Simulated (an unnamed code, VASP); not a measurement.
**B26P27 (V_B): VASP beside the unnamed code**

One calculation is typed for both programs; each brings its own data sets. How far apart do they land? Of the first pair: The structure shown is the start of the unnamed-code relaxation below; VASP solves that cell, so the two are compared at the walk's first step.

Method: plane waves, with VASP 6.6.1 beside it; r2SCAN, in the unnamed code.

### 1. The starting structure

The cell holds 53 atoms: 26 B and 27 P. Its edges and angles: a = 9.767 Å, b = 9.767 Å, c = 9.767 Å, α = 60.0°, β = 60.0°, γ = 60.0°. It derives from BP (BP (F-43m)). Nearest the centre at fractional (0.667, 0.333, 0.667): P46 at 1.97 Å, P38 at 1.97 Å, P40 at 1.97 Å, P37 at 2.03 Å, B26 at 3.21 Å, B23 at 3.24 Å, B19 at 3.24 Å, B22 at 3.26 Å. The cell carries charge −1.

### 2. The unnamed code: relaxation, r2SCAN

The unnamed code runs on its PAW soft_1 files.

The two programs are compared at the cell with which this relaxation starts, whose forces are those of its first step.

The input, input.yaml:

```yaml
crystal:
  lattice:
    - [0.0, 6.90662457, 6.90662457]
    - [6.90662457, 0.0, 6.90662457]
    - [6.90662457, 6.90662457, 0.0]
  atoms:
    - { symbol: B, position: [0.0, 0.0, 0.0] }
    - { symbol: P, position: [0.25, 0.25, 0.25] }
    - { symbol: B, position: [0.0, 0.0, 0.33333333] }
    - { symbol: P, position: [0.25, 0.25, 0.58333333] }
    - { symbol: B, position: [0.0, 0.0, 0.66666667] }
    - { symbol: P, position: [0.25, 0.25, 0.91666667] }
    - { symbol: B, position: [0.0, 0.33333333, 0.0] }
    - { symbol: P, position: [0.25, 0.58333333, 0.25] }
    - { symbol: B, position: [0.0, 0.33333333, 0.33333333] }
    - { symbol: P, position: [0.25, 0.58333333, 0.58333333] }
    - { symbol: B, position: [0.0, 0.33333333, 0.66666667] }
    - { symbol: P, position: [0.25, 0.58333333, 0.91666667] }
    - { symbol: B, position: [0.0, 0.66666667, 0.0] }
    - { symbol: P, position: [0.25, 0.91666667, 0.25] }
    - { symbol: B, position: [0.0, 0.66666667, 0.33333333] }
    - { symbol: P, position: [0.25, 0.91666667, 0.58333333] }
    - { symbol: B, position: [0.0, 0.66666667, 0.66666667] }
    - { symbol: P, position: [0.25, 0.91666667, 0.91666667] }
    - { symbol: B, position: [0.33333333, 0.0, 0.0] }
    - { symbol: P, position: [0.58333333, 0.25, 0.25] }
    - { symbol: B, position: [0.33333333, 0.0, 0.33333333] }
    - { symbol: P, position: [0.58333333, 0.25, 0.58333333] }
    - { symbol: B, position: [0.33333333, 0.0, 0.66666667] }
    - { symbol: P, position: [0.58333333, 0.25, 0.91666667] }
    - { symbol: B, position: [0.33333333, 0.33333333, 0.0] }
    - { symbol: P, position: [0.58333333, 0.58333333, 0.25] }
    - { symbol: B, position: [0.33333333, 0.33333333, 0.33333333] }
    - { symbol: P, position: [0.58333333, 0.58333333, 0.58333333] }
    - { symbol: B, position: [0.33333333, 0.33333333, 0.66666667] }
    - { symbol: P, position: [0.58333333, 0.58333333, 0.91666667] }
    - { symbol: B, position: [0.33333333, 0.66666667, 0.0] }
    - { symbol: P, position: [0.58333333, 0.91666667, 0.25] }
    - { symbol: B, position: [0.33333333, 0.66666667, 0.33333333] }
    - { symbol: P, position: [0.58333333, 0.91666667, 0.58333333] }
    - { symbol: B, position: [0.33333333, 0.66666667, 0.66666667] }
    - { symbol: P, position: [0.58333333, 0.91666667, 0.91666667] }
    - { symbol: B, position: [0.66666667, 0.0, 0.0] }
    - { symbol: P, position: [0.91666667, 0.25, 0.25] }
    - { symbol: B, position: [0.66666667, 0.0, 0.33333333] }
    - { symbol: P, position: [0.91666667, 0.25, 0.58333333] }
    - { symbol: B, position: [0.66666667, 0.0, 0.66666667] }
    - { symbol: P, position: [0.91666667, 0.25, 0.91666667] }
    - { symbol: B, position: [0.66666667, 0.33333333, 0.0] }
    - { symbol: P, position: [0.91666667, 0.58333333, 0.25] }
    - { symbol: B, position: [0.66666667, 0.33333333, 0.33333333] }
    - { symbol: P, position: [0.91666667, 0.58333333, 0.58333333] }
    - { symbol: P, position: [0.91666667, 0.58333333, 0.91666667] }
    - { symbol: B, position: [0.66666667, 0.66666667, 0.0] }
    - { symbol: P, position: [0.91666667, 0.91666667, 0.25] }
    - { symbol: B, position: [0.66666667, 0.66666667, 0.33333333] }
    - { symbol: P, position: [0.91666667, 0.91666667, 0.58333333] }
    - { symbol: B, position: [0.66666667, 0.66666667, 0.66666667] }
    - { symbol: P, position: [0.91666667, 0.91666667, 0.91666667] }
  host:
    repeats: [3, 3, 3]
    atoms:
      - { symbol: B, position: [0.0, 0.0, 0.0] }
      - { symbol: P, position: [0.75, 0.75, 0.75] }
total_charge: -1
basis:
  ecutwfc: 500
  xc_grid: 2
hamiltonian:
  xc: r2scan
  pseudopotentials: { kind: paw, paw: { folder: soft_1 } }
kpoints:
  mp_grid: { grid: [2, 2, 2], shift: [0.5, 0.5, 0.5] }
scf:
  occupations: { method: fixed }
  max_iter: 100
output:
  forces: true
  charged_corrections:
    epsilon: 9.31
    static_epsilon: 9.42
    defect_position: [0.666667, 0.333333, 0.666667]
relax:
  f_tol: 0.02
  max_steps: 80
  random_displacement: { amplitude: 0.05, seed: 6615 }
checkpoint:
  write: "../qm1.relax.run"
  compress: false
  write_wavefunctions: true
  write_every: 100000
```

On the command line:

```
$ dft run input.yaml --threads 4 --pin off --max-ram 7536MiB --backend cpu --events-out ev --progress --plain --runs-dir out
```

Numbers of over 12 decimals in the logs are rounded to 6 here.

The program printed:

```text
Engine: dft, aarch64-unknown-linux-gnu
Pseudopotentials: kind: paw
Pseudopotential: B, paw, valence charge 3, recommended cutoff 500 eV (meta_gga), soft_1/B.paw
Pseudopotential: P, paw, valence charge 5, recommended cutoff 500 eV (meta_gga), soft_1/P.paw
Functional definition: r2SCAN
  parameter k0 = 0.174
  parameter k1 = 0.065
  parameter a1 = 4.9479
  exchange = r2scan_x(k0 = k0, k1 = k1, a1 = a1)
  correlation = r2scan_c
Crystal: 53 atoms, lattice volume = 658.912 Å³
Basis set: ecut = 500 eV, 16625 PW (Γ), exchange–correlation on 144×144×144 points (8 copies of the dense FFT grid, shifted against one another)
Bands: 160, of which v1, the nominal top of the filled ones, is band 107 counted from 1 (106 counted from 0)
Symmetry: 1 space group operations
k-points: 4 of 8 (time reversal used)
Non-local potential: B, projectors of the file, l = 0: 2, l = 1: 2, l = 2: 1
Non-local potential: P, projectors of the file, l = 0: 2, l = 1: 2, l = 2: 1
PAW form: soft (Blöchl's): semilocal exchange-correlation on the pseudo side does not see the compensation charge
PAW frozen core: B, regenerated for the run's functional (the file was generated under x = pbe(κ = 0.804, μ = 0.219515), c = pbe(β = 0.066725))
PAW frozen core: P, regenerated for the run's functional (the file was generated under x = pbe(κ = 0.804, μ = 0.219515), c = pbe(β = 0.066725))
PAW one-centre angular grid: B, 302 points (default); XC on 223 of its mesh's 2233 points in the sphere
PAW one-centre angular grid: P, 302 points (default); XC on 160 Gauss nodes
Initial density: superposition of atomic densities (chi_scale 0.1, normalization cell, long waves kept (reshape's long-wave potential 0.02 eV rms))
Initial wavefunctions: pseudopotential atomic-orbital guess
Functional: x = r2scan, c = r2scan; τ floored in thin density (d = 2e-4 eV/Å³)
SCF iter   1: F=—  HF=-24587.408976 eV  |F-HF|=—  |Δ(HF+E_count)|=         —  Δρ=7.83e-2  dr2=4.42e1  dr2_τ=4.94e0  ethr=3.10e-3  ⟨swp⟩=5.0  Hψ=2316  notcnv=0  defer=199
preconditioner: auto → Resta (q_TF=auto, 2.262 Å⁻¹)  ε∞=4.5  [insulator: Δε(μ)=0.143 eV  Ē_g=11.285 eV  n_scr=136 (ndim 8)  ℏωp=21.2 eV  f_vac=0.000  ε∞_Penn≈4.5]
SCF iter   2: F=—  HF=-24579.580488 eV  |F-HF|=—  |Δ(HF+E_count)|=    7.83e0  Δρ=3.94e-2  dr2=1.03e1  dr2_τ=2.24e-1  ethr=3.10e-3  ⟨swp⟩=3.0  Hψ=1124  notcnv=0  defer=202
SCF iter   3: F=—  HF=-24579.471310 eV  |F-HF|=—  |Δ(HF+E_count)|=   1.09e-1  Δρ=1.59e-2  dr2=4.01e0  dr2_τ=8.14e-2  ethr=3.10e-3  ⟨swp⟩=3.0  Hψ=807  notcnv=0  defer=203
SCF iter   4: F=—  HF=-24578.814280 eV  |F-HF|=—  |Δ(HF+E_count)|=   6.57e-1  Δρ=7.44e-3  dr2=7.73e-1  dr2_τ=6.42e-3  ethr=1.88e-3  ⟨swp⟩=2.8  Hψ=693  notcnv=0  defer=202
SCF iter   5: F=—  HF=-24579.064786 eV  |F-HF|=—  |Δ(HF+E_count)|=   2.51e-1  Δρ=1.10e-2  dr2=2.43e0  dr2_τ=2.12e-2  ethr=3.61e-4  ⟨swp⟩=4.0  Hψ=808  notcnv=0  defer=204  recentre
SCF iter   6: F=—  HF=-24578.753964 eV  |F-HF|=—  |Δ(HF+E_count)|=   3.11e-1  Δρ=3.00e-3  dr2=1.24e-1  dr2_τ=8.45e-4  ethr=3.61e-4  ⟨swp⟩=3.0  Hψ=793  notcnv=0  defer=204
SCF iter   7: F=—  HF=-24578.754726 eV  |F-HF|=—  |Δ(HF+E_count)|=   7.62e-4  Δρ=1.66e-3  dr2=4.33e-2  dr2_τ=5.44e-4  ethr=5.79e-5  ⟨swp⟩=2.0  Hψ=548  notcnv=0  defer=204
SCF iter   8: F=—  HF=-24578.755872 eV  |F-HF|=—  |Δ(HF+E_count)|=   1.15e-3  Δρ=1.12e-3  dr2=2.30e-2  dr2_τ=3.76e-4  ethr=2.02e-5  ⟨swp⟩=3.0  Hψ=609  notcnv=0  defer=204
SCF iter   9: F=—  HF=-24578.755701 eV  |F-HF|=—  |Δ(HF+E_count)|=   1.70e-4  Δρ=9.37e-4  dr2=1.59e-2  dr2_τ=6.08e-5  ethr=1.08e-5  ⟨swp⟩=2.0  Hψ=501  notcnv=0  defer=204
SCF iter  10: F=—  HF=-24578.755444 eV  |F-HF|=—  |Δ(HF+E_count)|=   2.57e-4  Δρ=6.85e-4  dr2=8.79e-3  dr2_τ=3.43e-5  ethr=7.43e-6  ⟨swp⟩=1.0  Hψ=509  notcnv=0  defer=204
SCF iter  11: F=—  HF=-24578.755039 eV  |F-HF|=—  |Δ(HF+E_count)|=   4.05e-4  Δρ=4.98e-4  dr2=4.63e-3  dr2_τ=4.62e-5  ethr=4.11e-6  ⟨swp⟩=2.0  Hψ=621  notcnv=0  defer=204
SCF iter  12: F=—  HF=-24578.754908 eV  |F-HF|=—  |Δ(HF+E_count)|=   1.32e-4  Δρ=1.90e-4  dr2=6.63e-4  dr2_τ=1.16e-6  ethr=2.16e-6  ⟨swp⟩=1.2  Hψ=517  notcnv=0  defer=204
SCF iter  13: F=-24578.754879 eV  HF=-24578.754884 eV  |F-HF|=4.53e-6  |Δ(HF+E_count)|=   2.38e-5  Δρ=1.99e-5  dr2=6.47e-6  dr2_τ=1.65e-7  ethr=4.67e-9  ⟨swp⟩=5.0  Hψ=2054  notcnv=0
SCF 1 converged in 13 iterations: F = -24578.754879 eV  dr2 = 6.47e-6
  greatest PAW one-centre occupation: 0.778 electrons in one spin orbital (limit 2), on the P atom at site 23 (counted from 0), in its partial waves of l = 0
relax step   1: F+E_penalty+E_count = -24578.75487940 eV  Δ(F+E_penalty+E_count) = +0.000e0 eV  max|allowed force component| = 1.707e0 eV/Å  Δτ_max = 0.0000 Å  (13 SCF iters, dr2 threshold 1.00e-5 eV, accepted)
Initial density: handed on by an earlier stage of this run
Initial wavefunctions: those handed on with the density
[...]
k-point 2: bands = [... 103 lower, 7.3159, 7.6473, 8.0475, 9.0020, 9.1495, 10.2918, 11.0643, 11.1763, ... 49 higher]
  k-point 3: bands = [... 103 lower, 7.3427, 7.6461, 8.0762, 8.9204, 9.1427, 10.3088, 11.0895, 11.1831, ... 49 higher]
--- Relaxed structure (7 steps of the walk, 6 accepted, 0 SCFs on fresh bases) ---
  F+E_penalty+E_count = -24580.11996598 eV   max|allowed force component| = 3.653e-3 eV/Å
  atoms:
    - { symbol: B, position: [0.000222148, -0.000857007, 0.00166514] }
    - { symbol: P, position: [0.249905, 0.249205, 0.251616] }
    - { symbol: B, position: [-0.000873955, 0.000143264, 0.334892] }
    - { symbol: P, position: [0.249451, 0.249965, 0.585065] }
    - { symbol: B, position: [0.00057514, -0.00100225, 0.668568] }
    - { symbol: P, position: [0.252012, 0.250421, 0.915599] }
    - { symbol: B, position: [0.00109158, 0.332410, 0.00199362] }
    - { symbol: P, position: [0.249189, 0.582820, 0.250947] }
    - { symbol: B, position: [-0.00429142, 0.331962, 0.339723] }
    - { symbol: P, position: [0.248598, 0.583255, 0.584038] }
    - { symbol: B, position: [0.000582792, 0.330735, 0.668416] }
    - { symbol: P, position: [0.250731, 0.582400, 0.916785] }
    - { symbol: B, position: [0.000235773, 0.664784, 0.00242754] }
    - { symbol: P, position: [0.249395, 0.916957, 0.250558] }
    - { symbol: B, position: [-0.00114791, 0.665616, 0.335195] }
    - { symbol: P, position: [0.249438, 0.915789, 0.584912] }
    - { symbol: B, position: [-0.00152817, 0.666867, 0.667087] }
    - { symbol: P, position: [0.250347, 0.916181, 0.917638] }
    - { symbol: B, position: [0.333813, 0.000533351, 0.000208702] }
    - { symbol: P, position: [0.583436, 0.249920, 0.251151] }
    - { symbol: B, position: [0.332951, -0.000266555, 0.334370] }
    - { symbol: P, position: [0.581601, 0.255428, 0.580381] }
    - { symbol: B, position: [0.333432, -0.000299582, 0.667204] }
    - { symbol: P, position: [0.589276, 0.247959, 0.919719] }
    - { symbol: B, position: [0.338219, 0.332862, -0.00290983] }
    - { symbol: P, position: [0.582547, 0.583276, 0.250094] }
    - { symbol: B, position: [0.332910, 0.332725, 0.334612] }
    - { symbol: P, position: [0.578294, 0.585026, 0.582769] }
    - { symbol: B, position: [0.334449, 0.333020, 0.664628] }
    - { symbol: P, position: [0.583428, 0.582414, 0.916920] }
    - { symbol: B, position: [0.333383, 0.665986, 0.000663226] }
    - { symbol: P, position: [0.583179, 0.916059, 0.251027] }
    - { symbol: B, position: [0.332356, 0.666962, 0.333810] }
    - { symbol: P, position: [0.583554, 0.915779, 0.585109] }
    - { symbol: B, position: [0.332569, 0.667495, 0.666056] }
    - { symbol: P, position: [0.583843, 0.918547, 0.915643] }
    - { symbol: B, position: [0.667605, 0.000956298, 0.000155475] }
    - { symbol: P, position: [0.914699, 0.250110, 0.252660] }
    - { symbol: B, position: [0.665811, -0.000363936, 0.334855] }
    - { symbol: P, position: [0.918159, 0.244679, 0.590946] }
    - { symbol: B, position: [0.664674, 0.0043004, 0.665231] }
    - { symbol: P, position: [0.917377, 0.249285, 0.918836] }
    - { symbol: B, position: [0.666858, 0.331612, 0.00295882] }
    - { symbol: P, position: [0.914709, 0.581736, 0.253201] }
    - { symbol: B, position: [0.663677, 0.332895, 0.334659] }
    - { symbol: P, position: [0.914835, 0.581614, 0.585181] }
    - { symbol: P, position: [0.916271, 0.582946, 0.917730] }
    - { symbol: B, position: [0.665653, 0.667700, -4.808046566118218e-5] }
    - { symbol: P, position: [0.916167, 0.915857, 0.251802] }
    - { symbol: B, position: [0.664162, 0.666461, 0.335274] }
    - { symbol: P, position: [0.914918, 0.917499, 0.585003] }
    - { symbol: B, position: [0.664175, 0.665197, 0.666329] }
    - { symbol: P, position: [0.917358, 0.914677, 0.918679] }
```

It took 3.4 min on 4 threads of Arm Neoverse V1, shared host; peak memory 3 GiB.

(Continued in part 2 of 2.)

[Lines on the potential files, build, host, timing and source positions are cut from VASP's logs without a mark.]

[Logs are printed without paths, hosts, clocks, repeated set-up lines and the standing remarks that a program may print on its own settings, such as how far it seeks lower states.]

[Hosts, paths, dates, database ids (printed as entryN), source tags and the programs' standing remarks are cut or masked in the printed files.]

[VASP runs that did not converge can be left out without a line of their own.]
